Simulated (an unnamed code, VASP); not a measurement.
# Cross-check of AlN between VASP and the unnamed code, part 2 of 2

Wanted: the spread between two codes on one cell, functional and k mesh.  The cell comes out of the VASP series on this material, whose earlier steps may have relaxed, scaled or displaced it; both programs get it as it stands.

VASP 6.6.1 and the unnamed code.

So far: The starting structure; VASP: relaxation of cell and atoms, r2SCAN with rVV10.

**3. The unnamed code: relaxation of cell and atoms, r2SCAN with rVV10**

Level of this step: the unnamed code beside VASP: Kohn-Sham DFT, plane waves, r2SCAN with rVV10 (unnamed code).

The unnamed code runs on its default PAW (the set named soft_2) files.

The same cell, functional, mesh and smearing now go to the unnamed code, which takes its cutoff from its data sets.

input.yaml reads:

```yaml
crystal:
  lattice:
    - [3.102448971, 0.0, 0.0]
    - [-1.5512244855, 2.6867996229, 0.0]
    - [0.0, 0.0, 4.9694472396]
  atoms:
    - { symbol: Al, position: [0.6666666667, 0.3333333333, 0.5016405342] }
    - { symbol: Al, position: [0.3333333333, 0.6666666667, 0.0016405342] }
    - { symbol: "N", position: [0.6666666667, 0.3333333333, 0.8833594658] }
    - { symbol: "N", position: [0.3333333333, 0.6666666667, 0.3833594658] }
hamiltonian:
  xc: r2scan
  pseudopotentials: { kind: paw }
  dispersion: rvv10
kpoints:
  mp_grid: { grid: [9, 9, 4] }
scf:
  occupations: { method: gaussian, width: 0.03 }
relax:
  f_tol: 0.01
  max_steps: 60
  cell: { stress_tol: 0.05 }
output:
  forces: true
  stress: true
```

Started as:

```console
dft run input.yaml --threads 4 --pin off --max-ram 9216MiB --backend cpu --events-out ev --progress --plain --runs-dir out
```

Numbers of over 12 decimals in the logs are rounded to 6 here.

What it wrote:

```text
Engine: dft, aarch64-unknown-linux-gnu
Pseudopotentials: kind: paw
Pseudopotential: Al, paw, valence charge 3, recommended cutoff 500 eV (meta_gga), Al.paw
Pseudopotential: N, paw, valence charge 5, recommended cutoff 500 eV (meta_gga), N.paw
Functional definition: r2SCAN+rVV10
  parameter k0 = 0.174
  parameter k1 = 0.065
  parameter a1 = 4.9479
  exchange = r2scan_x(k0 = k0, k1 = k1, a1 = a1)
  correlation = r2scan_c + rvv10(11.95, 0.0093)
Crystal: 4 atoms, lattice volume = 41.424 Å³
Basis set: ecut = 500 eV, 1087 PW (Γ), exchange–correlation on 108×108×180 points (64 copies of the dense FFT grid, shifted against one another)
Bands: 12, of which v1, the nominal top of the filled ones, is band 8 counted from 1 (7 counted from 0)
Symmetry: 12 space group operations
Space group: P63mc (ITA 186), of the structure as read, at distance tolerance 3.5e-5 Å
k-points: 36 of 324 (time reversal used)
Non-local potential: Al, projectors of the file, l = 0: 2, l = 1: 2, l = 2: 1
Non-local potential: N, projectors of the file, l = 0: 2, l = 1: 2, l = 2: 1
PAW form: soft (Blöchl's): semilocal exchange-correlation on the pseudo side does not see the compensation charge
rVV10 density: all electrons in the spheres
PAW frozen core: Al, regenerated for the run's functional (the file was generated under x = pbe(κ = 0.804, μ = 0.219515), c = pbe(β = 0.066725))
PAW frozen core: N, regenerated for the run's functional (the file was generated under x = pbe(κ = 0.804, μ = 0.219515), c = pbe(β = 0.066725))
PAW one-centre angular grid: Al, 302 points (default); XC on 160 Gauss nodes
PAW one-centre angular grid: N, 302 points (default); XC on 160 Gauss nodes
Initial density: superposition of atomic densities (neutral atoms: chi_scale 0, normalization atom), corrected by the library's trained network
Initial wavefunctions: pseudopotential atomic-orbital guess
Functional: x = r2scan, c = r2scan + rvv10(b = 11.95, C = 0.0093); τ floored in thin density (d = 2e-4 eV/Å³)
SCF iter   1: F=—  HF=-1855.567374 eV  |F-HF|=—  |Δ(HF+E_count)|=         —  Δρ=5.72e-3  dr2=1.07e-2  dr2_τ=3.07e-1  ethr=1.77e-3  ⟨swp⟩=6.1  Hψ=2932  notcnv=0
preconditioner: auto → none  [insulator: Δε(μ)=4.768 eV  Ē_g=14.226 eV  σ=0.030 eV  W_gap=1.00  n_scr=2 (ndim 8)  ℏωp=23.1 eV  f_vac=0.000  D(μ)=0.00/eV (n_scr^D=0)  ε∞_Penn≈3.6]
SCF iter   2: F=—  HF=-1855.711568 eV  |F-HF|=—  |Δ(HF+E_count)|=   1.44e-1  Δρ=4.24e-3  dr2=3.84e-3  dr2_τ=1.36e-4  ethr=6.68e-5  ⟨swp⟩=3.0  Hψ=1289  notcnv=0
SCF iter   3: F=—  HF=-1855.710938 eV  |F-HF|=—  |Δ(HF+E_count)|=   6.31e-4  Δρ=8.63e-4  dr2=1.93e-4  dr2_τ=1.78e-5  ethr=2.40e-5  ⟨swp⟩=3.0  Hψ=864  notcnv=0
SCF iter   4: F=—  HF=-1855.711003 eV  |F-HF|=—  |Δ(HF+E_count)|=   6.52e-5  Δρ=9.86e-5  dr2=1.66e-6  dr2_τ=3.25e-7  ethr=1.21e-6  ⟨swp⟩=2.7  Hψ=703  notcnv=0
SCF iter   5: F=—  HF=-1855.711002 eV  |F-HF|=—  |Δ(HF+E_count)|=   1.18e-6  Δρ=6.53e-5  dr2=1.73e-6  dr2_τ=7.50e-8  ethr=1.04e-8  ⟨swp⟩=2.0  Hψ=704  notcnv=0
SCF iter   6: F=—  HF=-1855.711002 eV  |F-HF|=—  |Δ(HF+E_count)|=   7.18e-8  Δρ=1.82e-5  dr2=1.24e-7  dr2_τ=2.26e-9  ethr=1.04e-8  ⟨swp⟩=2.0  Hψ=707  notcnv=0
SCF iter   7: F=-1855.711002 eV  HF=-1855.711002 eV  |F-HF|=5.32e-11  |Δ(HF+E_count)|=   5.15e-9  Δρ=6.92e-7  dr2=1.93e-10  dr2_τ=6.48e-12  ethr=6.25e-10  ⟨swp⟩=4.0  Hψ=1356  notcnv=0
SCF 1 converged in 7 iterations: F = -1855.711002 eV  dr2 = 1.93e-10
  greatest PAW one-centre occupation: 0.794 electrons in one spin orbital (limit 2), on the N atom at site 3 (counted from 0), in its partial waves of l = 0
relax step   1: F+E_penalty+E_count = -1855.71100176 eV  Δ(F+E_penalty+E_count) = +0.000e0 eV  max|allowed force component| = 5.650e-4 eV/Å  Δτ_max = 0.0000 Å  P = +0.233 GPa  Ω = 41.424 Å³  (7 SCF iters, dr2 threshold 1.00e-7 eV, accepted)
[...]
relax step   2: F+E_penalty+E_count = -1855.71102231 eV  Δ(F+E_penalty+E_count) = -2.055e-5 eV  max|allowed force component| = 3.288e-4 eV/Å  Δτ_max = 0.0001 Å  P = +0.114 GPa  Ω = 41.447 Å³  energy of the carried Pulay correction = -5.704e-6 eV  (3 SCF iters, dr2 threshold 1.80e-7 eV, accepted)
[...]
relax step   3: F+E_penalty+E_count = -1855.71102480 eV  Δ(F+E_penalty+E_count) = -2.493e-6 eV  max|allowed force component| = 2.240e-4 eV/Å  Δτ_max = 0.0000 Å  P = -0.000 GPa  Ω = 41.469 Å³  energy of the carried Pulay correction = -1.114e-5 eV  (4 SCF iters, dr2 threshold 3.76e-8 eV, accepted)
[...]
relax step   4: F+E_penalty+E_count = -1855.71103644 eV  Δ(F+E_penalty+E_count) = -1.163e-5 eV  max|allowed force component| = 2.221e-4 eV/Å  Δτ_max = 0.0000 Å  P = -0.000 GPa  Ω = 41.469 Å³  stress off target by 8.50e-4 GPa  SCF on the basis re-selected at this cell (its energy is not comparable with the rows above)  (4 SCF iters)
basis re-selected at this cell: Δ(F+E_penalty+E_count) = -1.163e-5 eV, ΔP = -0.000 GPa vs the last step (what re-selecting the basis moved, of the pressure what is left beyond the Pulay correction that the steps carried, after the strain that the cell walked since its last selection, with what the two solves' SCF thresholds leave and, on support functions, any second-order correction that the steps lacked; it is no m [...]
SCF converged after 4 iterations
Free energy (F): -1855.711036 eV
Harris-Foulkes:  -1855.711036 eV  (|F-HF|=4.55e-13)
Internal energy: -1855.711036 eV  (E = F + TS)
E sigma→0 (E₀):  -1855.711036 eV
Fermi energy:    9.393890 eV
--- Per-component energies (eV) ---
  E_band       = 23.395252
  E_kinetic    = 321.395591
  E_local      = -447.459097  (includes V_loc(G=0)·N_el)
  E_nonlocal   = 108.550442
  E_hartree    = 156.771454
  E_xc         = -196.585999
  E_vxc        = -238.364534  (∫ρ·V_xc dr)
  E_paw        = -1204.949421  (= ΣΔE_a)
  E_vpaw       = -47.068093  (= ΣTr[D̂ρ^β])
  E_aug_tail   = 0.000025  (compensation charges beyond the density's cutoff)
  E_vtau       = 12.798005  (kinetic-family band-sum trace: ∫τ·v_τ [+ j·A + Jᵃ·Aᵃ] dr)
  E_ewald      = -593.254687
  E_core_change = -0.179345  (= ΣΔE_core)
  E_smearing   = -0.000000  (= −TS)
  E_closure    = 0.000000  (closes the sum)
  Σ components = -1855.711036   (vs F -1855.711036, Δ=0.00e0)
--- Forces (eV/Å), atoms counted from 1 ---
  atom   1  Al     0.00000000     0.00000000    -0.00021304
  atom   2  Al    -0.00000000    -0.00000000    -0.00021304
  atom   3  N      0.00000000    -0.00000000     0.00023126
  atom   4  N     -0.00000000     0.00000000     0.00023126
  max |Σ_I F_I| component: 3.65e-5 eV/Å
--- Stress (GPa, compression-positive) ---
       -0.000850       0.000000      -0.000000
       -0.000000      -0.000850       0.000000
       -0.000000       0.000000       0.000633
  P = ⅓ Tr σ = -0.0004 GPa (-0.004 kbar)
--- Relaxed structure (3 steps of the walk, 3 accepted, 1 SCFs on fresh bases) ---
  F+E_penalty+E_count = -1855.71103644 eV   max|allowed force component| = 2.221e-4 eV/Å   (the final SCF, on the basis selected at the relaxed cell)
  cell:  # Å, volume = 41.4695 Å³
    - [3.103349, 0.0, 0]
    - [-1.551674, 2.687579, 0]
    - [0, 0, 4.972064]
  atoms:
    - { symbol: Al, position: [0.666667, 0.333333, 0.501663] }
    - { symbol: Al, position: [0.333333, 0.666667, 0.0016631] }
    - { symbol: N, position: [0.666667, 0.333333, 0.883337] }
    - { symbol: N, position: [0.333333, 0.666667, 0.383337] }
```

The job ended after 5.5 s (4 threads of Arm Neoverse V2, shared host; peak memory 0.48 GiB; 19 s of CPU time).

**4. Differences**

Known differences besides the PAW data sets themselves: VASP keeps PBE cores, the unnamed code makes them for the functional; both relaxations stop at a tolerance, which leaves soft axes loose, and VASP keeps its plane-wave basis; the cutoff is 500 eV in the unnamed code and 520 eV in VASP; the unnamed code adds a Pulay correction to the stress that steers its cell, VASP none. Total energies have different zeros and are not compared.

Both answers:

```tsv
quantity	unnamed code	VASP	difference
volume (Å³)	41.47	41.41	+0.15 %
edge a after relaxation, in the typed setting (Å)	3.103	3.102	+0.04 %
edge c after relaxation, in the typed setting (Å)	4.972	4.969	+0.06 %
```

The walks stopped with 0.00 GPa left in the unnamed code and -0.04 GPa in VASP; each walk ends within a tolerance, so the volume difference is uncertain by about these residues over the bulk modulus, most in soft cells.

**5. Results**

| Property | Result |
| --- | --- |
| difference in volume (relaxation of cell and atoms, r2SCAN with rVV10) | 0.15 % |

What this shows: The difference in volume is 0.15 % (relaxation of cell and atoms, r2SCAN with rVV10), within the 1.2 % picked in this series as the mark of a large difference, as far as the stopping tolerances let one tell. 1 further run on this material is not shown. Differences of this kind measure data sets and numerical settings, not the functional's error against experiment.

[Lines on the potential files, build, host, timing and source positions are cut from VASP's logs without a mark.]

[Logs are printed without paths, hosts, clocks, repeated set-up lines and the standing remarks that a program may print on its own settings, such as how far it seeks lower states.]

[Hosts, paths, dates, database ids (printed as entryN), source tags and the programs' standing remarks are cut or masked in the printed files.]
